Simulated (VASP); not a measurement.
# LaGe2 (I4_1/amd) in VASP: electric field gradients with PBEsol

Aim: the electric field gradients of LaGe2 with PBEsol.

Everything below comes from runs of VASP 6.6.1. Logs are shortened: lines on timing, memory, paths and dates and some standing lists are left out, and cuts for length are marked.

## (1) The cell of the first run

It takes space group I4_1/amd (No. 141, tetragonal). Conventional cell: a = 4.321 Å, b = 4.321 Å, c = 15.681 Å, α = 90.00°, β = 90.00°, γ = 90.00°. Within 4.4 Å of La (site symmetry -4m2) lie 12 Ge at 3.32 to 3.41 Å and 4 La at 4.32 Å. Within 3.4 Å of Ge (site symmetry 2mm) lie 3 Ge at 2.54 to 2.58 Å and 4 La at 3.32 Å.

## (2) Electric field gradients, PBEsol

Contents of INCAR:

```
SYSTEM = LaGe2
PREC = Accurate
ENCUT = 520
EDIFF = 1E-8
ISMEAR = -1
SIGMA = 0.08
LREAL = .False.
LASPH = .True.
NELM = 100
ALGO = Normal
ISIF = 2
LWAVE = .False.
LCHARG = .False.
GGA = PS
LEFG = .True.
NBANDS = 48
```

Contents of KPOINTS:

```
regular mesh
0
Gamma
  9 9 9
  0 0 0
```

Contents of POSCAR:

```
LaGe2
1.0
   -2.1604920000      2.1604920000      7.8405470000
    2.1604920000     -2.1604920000      7.8405470000
    2.1604920000      2.1604920000     -7.8405470000
La Ge
2 4
Direct
    0.2500000000      0.7500000000      0.5000000000
    0.5000000000      0.5000000000      0.0000000000
    0.6678760000      0.1678760000      0.5000000000
    0.0821240000      0.0821240000      0.0000000000
    0.8321240000      0.3321240000      0.5000000000
    0.9178760000      0.9178760000      0.0000000000
```

Potentials or basis: VASP PAW PBE potentials, release 64 (La, Ge_d).

The run is started by

```bash
$ cat potpaw_PBE.64/La/POTCAR potpaw_PBE.64/Ge_d/POTCAR > POTCAR
$ mpirun -np 1 vasp_std > vasp.out
```

OUTCAR:

```text
SYSTEM = LaGe2
   PREC = Accurate
   ENCUT = 520
   EDIFF = 1E-8
   ISMEAR = -1
   LREAL = .False.
   LASPH = .True.
   NELM = 100
   ISIF = 2
   GGA = PS

 ion  position               nearest neighbor table
   1  0.250  0.750  0.500-
   2  0.500  0.500  0.000-
   3  0.668  0.168  0.500-   4 2.54   4 2.54   5 2.58
   4  0.082  0.082  0.000-   3 2.54   3 2.54   6 2.58
   5  0.832  0.332  0.500-   6 2.54   6 2.54   3 2.58
   6  0.918  0.918  0.000-   5 2.54   5 2.54   4 2.58

  LATTYP: Found a body centered tetragonal cell.
 ALAT       =     4.3209840000
 C/A-ratio  =     3.6290562520

  Lattice vectors:

 A1 = (  -2.1604920000,   2.1604920000,   7.8405470000)
 A2 = (   2.1604920000,  -2.1604920000,   7.8405470000)
 A3 = (   2.1604920000,   2.1604920000,  -7.8405470000)

Analysis of symmetry for initial positions (statically):
=====================================================================
 Subroutine PRICEL returns:
 Original cell was already a primitive cell.

 Routine SETGRP: Setting up the symmetry group for a
 body centered tetragonal supercell.

 Subroutine GETGRP returns: Found 16 space group operations
 (whereof  8 operations were pure point group operations)
 out of a pool of 16 trial point group operations.

The static configuration has the point symmetry D_2d.
 The point group associated with its full space group is D_4h.

Analysis of symmetry for dynamics (positions and initial velocities):
=====================================================================
 Subroutine PRICEL returns:
 Original cell was already a primitive cell.

 Routine SETGRP: Setting up the symmetry group for a
 body centered tetragonal supercell.

 Subroutine GETGRP returns: Found 16 space group operations
 (whereof  8 operations were pure point group operations)
 out of a pool of 16 trial point group operations.

The dynamic configuration has the point symmetry D_2d.
 The point group associated with its full space group is D_4h.

 Subroutine INISYM returns: Found 16 space group operations
 (whereof  8 operations are pure point group operations),
 and found     1 'primitive' translations

----------------------------------------------------------------------------------------

                                     Primitive cell

  volume of cell :     146.3901

  direct lattice vectors                    reciprocal lattice vectors
    -2.160492000  2.160492000  7.840547000     0.000000000  0.231428767  0.063771061
     2.160492000 -2.160492000  7.840547000     0.231428767  0.000000000  0.063771061
     2.160492000  2.160492000 -7.840547000     0.231428767  0.231428767  0.000000000

  length of vectors
     8.414845728  8.414845728  8.414845728     0.240054207  0.240054207  0.327289701

  position of ions in fractional coordinates (direct lattice)
     0.250000000  0.750000000  0.500000000
     0.500000000  0.500000000  0.000000000
     0.667876000  0.167876000  0.500000000
     0.082124000  0.082124000  0.000000000
     0.832124000  0.332124000  0.500000000
     0.917876000  0.917876000  0.000000000

  ion indices of the primitive-cell ions
   primitive index   ion index
                 1           1
                 2           2
                 3           3
                 4           4
                 5           5
                 6           6

----------------------------------------------------------------------------------------

 KPOINTS: regular mesh

Automatic generation of k-mesh.
 Grid dimensions read from file:
 generate k-points for:    9    9    9

 Generating k-lattice:

[... 53 lines left out ...]
   ISTART =      0    job   : 0-new  1-cont  2-samecut
   ICHARG =      2    charge: 1-file 2-atom 10-const
   ISPIN  =      1    spin polarized calculation?
   LNONCOLLINEAR =      F non collinear calculations
   LSORBIT =      F    spin-orbit coupling
   LASPH  =      T    aspherical Exc in radial PAW
   ENCUT  =  520.0 eV  38.22 Ry    6.18 a.u.  15.65 15.65 15.65*2*pi/ulx,y,z
   NELM   =    100;   NELMIN=  2; NELMDL= -5     # of ELM steps
   EDIFF  = 0.1E-07   stopping-criterion for ELM
   LREAL  =      F    real-space projection
   EDIFFG = 0.1E-06   stopping-criterion for IOM
   NSW    =      0    number of steps for IOM
   IBRION =     -1    ionic relax: 0-MD 1-quasi-New 2-CG
   NFREE  =      0    steps in history (QN), initial steepest desc. (CG)
   ISIF   =      2    stress and relaxation
   ISYM   =      2    0-nonsym 1-usesym 2-fastsym
   POTIM  = 0.5000    time-step for ionic-motion
   TEBEG  =    0.0;   TEEND  =   0.0 temperature during run
   PSTRESS=    0.0 pullay stress
   NELECT =      78.0000    total number of electrons
   NUPDOWN=      -1.0000    fix difference up-down
   EMIN   =  10.00;   EMAX   =-10.00  energy-range for DOS
   EFERMI =   0.00;   METHOD = LEGACY
   ISMEAR =    -1;   SIGMA  =   0.08  broadening in eV -4-tet -1-fermi 0-gaus
   EFERMI_NEDOS =   21; number of points for ismear=-14 and -15
   IALGO  =     38    algorithm
   IMIX   =      4    mixing-type and parameters
     AMIX     =   0.40;   BMIX     =  1.00
     AMIX_MAG =   1.60;   BMIX_MAG =  1.00
  volume/ion in A,a.u.               =      24.40       164.65
  Fermi-wavevector in a.u.,A,eV,Ry     =   1.327198  2.508041 23.966053  1.761455
  Thomas-Fermi vector in A             =   2.456528
   LORBIT       =      0    0 simple, 1 ext, 2 COOP (PROOUT), +10 PAW based schemes
   GGA     = PS    functional components
   LHFCALC =     F    Hartree Fock is set to
   AEXX    =    0.0000 exact exchange contribution
   IVDW    =     0    specifies the selected vdW correction
   LEPSILON=     F    determine dielectric tensor
   LRPA    =     F    only Hartree local field effects (RPA)
 non-spin polarized calculation
  energy-cutoff  :      520.00
  volume of cell :      146.39
 maximum number of plane-waves:      3976
   NGX = 31   NGY = 31   NGZ = 31

 number of electron      78.0000022 magnetization

 Free energy of the ion-electron system (eV)
  ---------------------------------------------------
  ext. energy  EPLUGINS =         0.00000000
  ---------------------------------------------------
  free energy    TOTEN  =       -34.80357295 eV

  energy without entropy =      -34.75210750  energy(sigma->0) =      -34.77784022

 E-fermi :   7.3257     XC(G=0): -10.6009

 val. band max:        7.3112036623   @ k =  -0.3333  -0.4444   0.1111
 cond. band min:       7.3369681379   @ k =   0.2222   0.1111   0.0000
 fundamental gap:      0.0257644756
 Fermi energy:         7.3257398250

 k-point     1 :       0.0000    0.0000    0.0000
  band No.  band energies     occupation
      1     -25.5192      2.00000
      2     -25.5026      2.00000
      3     -17.1911      2.00000
      4     -17.1829      2.00000
      5     -17.1829      2.00000
      6     -17.1143      2.00000
[... 1213 lines left out ...]
     47       9.2524      0.00000
     48       9.2682      0.00000

 [... further k-points ...]

------------------------ aborting loop because EDIFF is reached ----------------------------------------

  FORCE on cell =-STRESS in cart. coord.  units (eV):
  Direction    XX          YY          ZZ          XY          YZ          ZX
  --------------------------------------------------------------------------------------
  -------------------------------------------------------------------------------------
  Total       -2.8038601     -2.8038601     -2.9207920      0.0000000     -0.0000000      0.0000000
  in kB      -30.6870577    -30.6870577    -31.9668278      0.0000000     -0.0000000      0.0000000
  external PRESSURE =     -31.1136477 kB  Pullay stress =       0.0000000 kB

 VOLUME and BASIS-vectors are now :
 -----------------------------------------------------------------------------
  energy-cutoff  :      520.00
  volume of cell :      146.39
      direct lattice vectors                 reciprocal lattice vectors
    -2.160492000  2.160492000  7.840547000     0.000000000  0.231428767  0.063771061
     2.160492000 -2.160492000  7.840547000     0.231428767  0.000000000  0.063771061
     2.160492000  2.160492000 -7.840547000     0.231428767  0.231428767  0.000000000

 POSITION                                       TOTAL-FORCE (eV/Angst)
 -----------------------------------------------------------------------------------
      2.16049     -0.00000      3.92027         0.000000      0.000000     -0.000000
      0.00000      0.00000      7.84055         0.000000      0.000000      0.000000
     -0.00000      2.16049      2.63248         0.000000     -0.000000      0.063703
      0.00000      0.00000      1.28779        -0.000000      0.000000     -0.063703
      0.00000      2.16049      5.20807         0.000000     -0.000000     -0.063703
      0.00000      0.00000     14.39330        -0.000000      0.000000      0.063703
 -----------------------------------------------------------------------------------
    total drift:                                0.000000     -0.000000     -0.000000

  FREE ENERGIE OF THE ION-ELECTRON SYSTEM (eV)
  ---------------------------------------------------
  free  energy   TOTEN  =       -34.8035729483 eV

  energy  without entropy=      -34.7521074985  energy(sigma->0) =      -34.77784022

 Electric field gradients (V/A^2)
---------------------------------------------------------------------
 ion       V_xx      V_yy      V_zz      V_xy      V_xz      V_yz
---------------------------------------------------------------------
   1     -16.625   -16.625    33.251    -0.000    -0.000    -0.000
   2     -16.625   -16.625    33.251    -0.000    -0.000    -0.000
   3     -79.885    33.728    46.157    -0.001    -0.001    -0.001
   4     -79.885    33.728    46.157    -0.001    -0.001    -0.001
   5      33.728   -79.885    46.157    -0.001    -0.001    -0.001
   6      33.728   -79.885    46.157    -0.001    -0.001    -0.001
---------------------------------------------------------------------

 Electric field gradients after diagonalization (V/A^2)
 (convention: |V_zz| > |V_xx| > |V_yy|)
----------------------------------------------------------------------
 ion       V_xx      V_yy      V_zz     asymmetry (V_yy - V_xx)/ V_zz
----------------------------------------------------------------------
   1     -16.626   -16.625    33.251       0.000
   2     -16.626   -16.625    33.251       0.000
   3      46.157    33.728   -79.885       0.156
   4      46.157    33.728   -79.885       0.156
   5      46.157    33.728   -79.885       0.156
   6      46.157    33.728   -79.885       0.156
----------------------------------------------------------------------

           NMR quadrupolar parameters

 Cq : quadrupolar parameter    Cq=e*Q*V_zz/h
 eta: asymmetry parameters     (V_yy - V_xx)/ V_zz
 Q  : nuclear electric quadrupole moment in mb (millibarn)
----------------------------------------------------------------------
 ion       Cq(MHz)       eta       Q (mb)
----------------------------------------------------------------------
   1       0.080       0.000       1.000
   2       0.080       0.000       1.000
   3      -0.193       0.156       1.000
   4      -0.193       0.156       1.000
   5      -0.193       0.156       1.000
   6      -0.193       0.156       1.000
----------------------------------------------------------------------
```

Run time: 51 min. Hardware: 1 thread of AMD EPYC 7R43 (Zen 3), shared host; peak memory 0.81 GiB.

What came out:

```yaml
Free_energy: -34.8036 eV
Pressure: -3.1 GPa
Largest_force: 0.064 eV/Å
Band_gap_on_the_k_mesh: zero (band 39 reaches 8.00 eV, above the bottom of band 40 at 6.81 eV)
```

Forces in eV/Å, atoms in the order of the input:
```
La   0.000  0.000  0.000
La   0.000  0.000  0.000
Ge   0.000  0.000  0.064
Ge   0.000  0.000 -0.064
Ge   0.000  0.000 -0.064
Ge   0.000  0.000  0.064
```

Levels at points of the mesh, in eV from the Fermi level:
```tsv
k point	band 36	band 37	band 38	band 39	band 40	band 41	band 42	band 43
(0.00, 0.00, 0.00)	-1.74	-1.74	-0.67	-0.59	-0.52	0.99	1.25	1.25
```

Electric field gradients, principal values (V/Å²):
```
atom    least   middle  greatest (by size)
1 La  -16.625  -16.626              33.251
2 La  -16.625  -16.626              33.251
3 Ge   33.728   46.157             -79.885
4 Ge   33.728   46.157             -79.885
5 Ge   33.728   46.157             -79.885
6 Ge   33.728   46.157             -79.885
```

Caveat: without QUAD_EFG the Cq values of the log hold for a quadrupole moment of 1 mb, not for the nuclei; the PAW data sets were made with another functional, which shifts forces and pressure a little; spin-orbit coupling is left out, which moves the levels of the heavy elements.
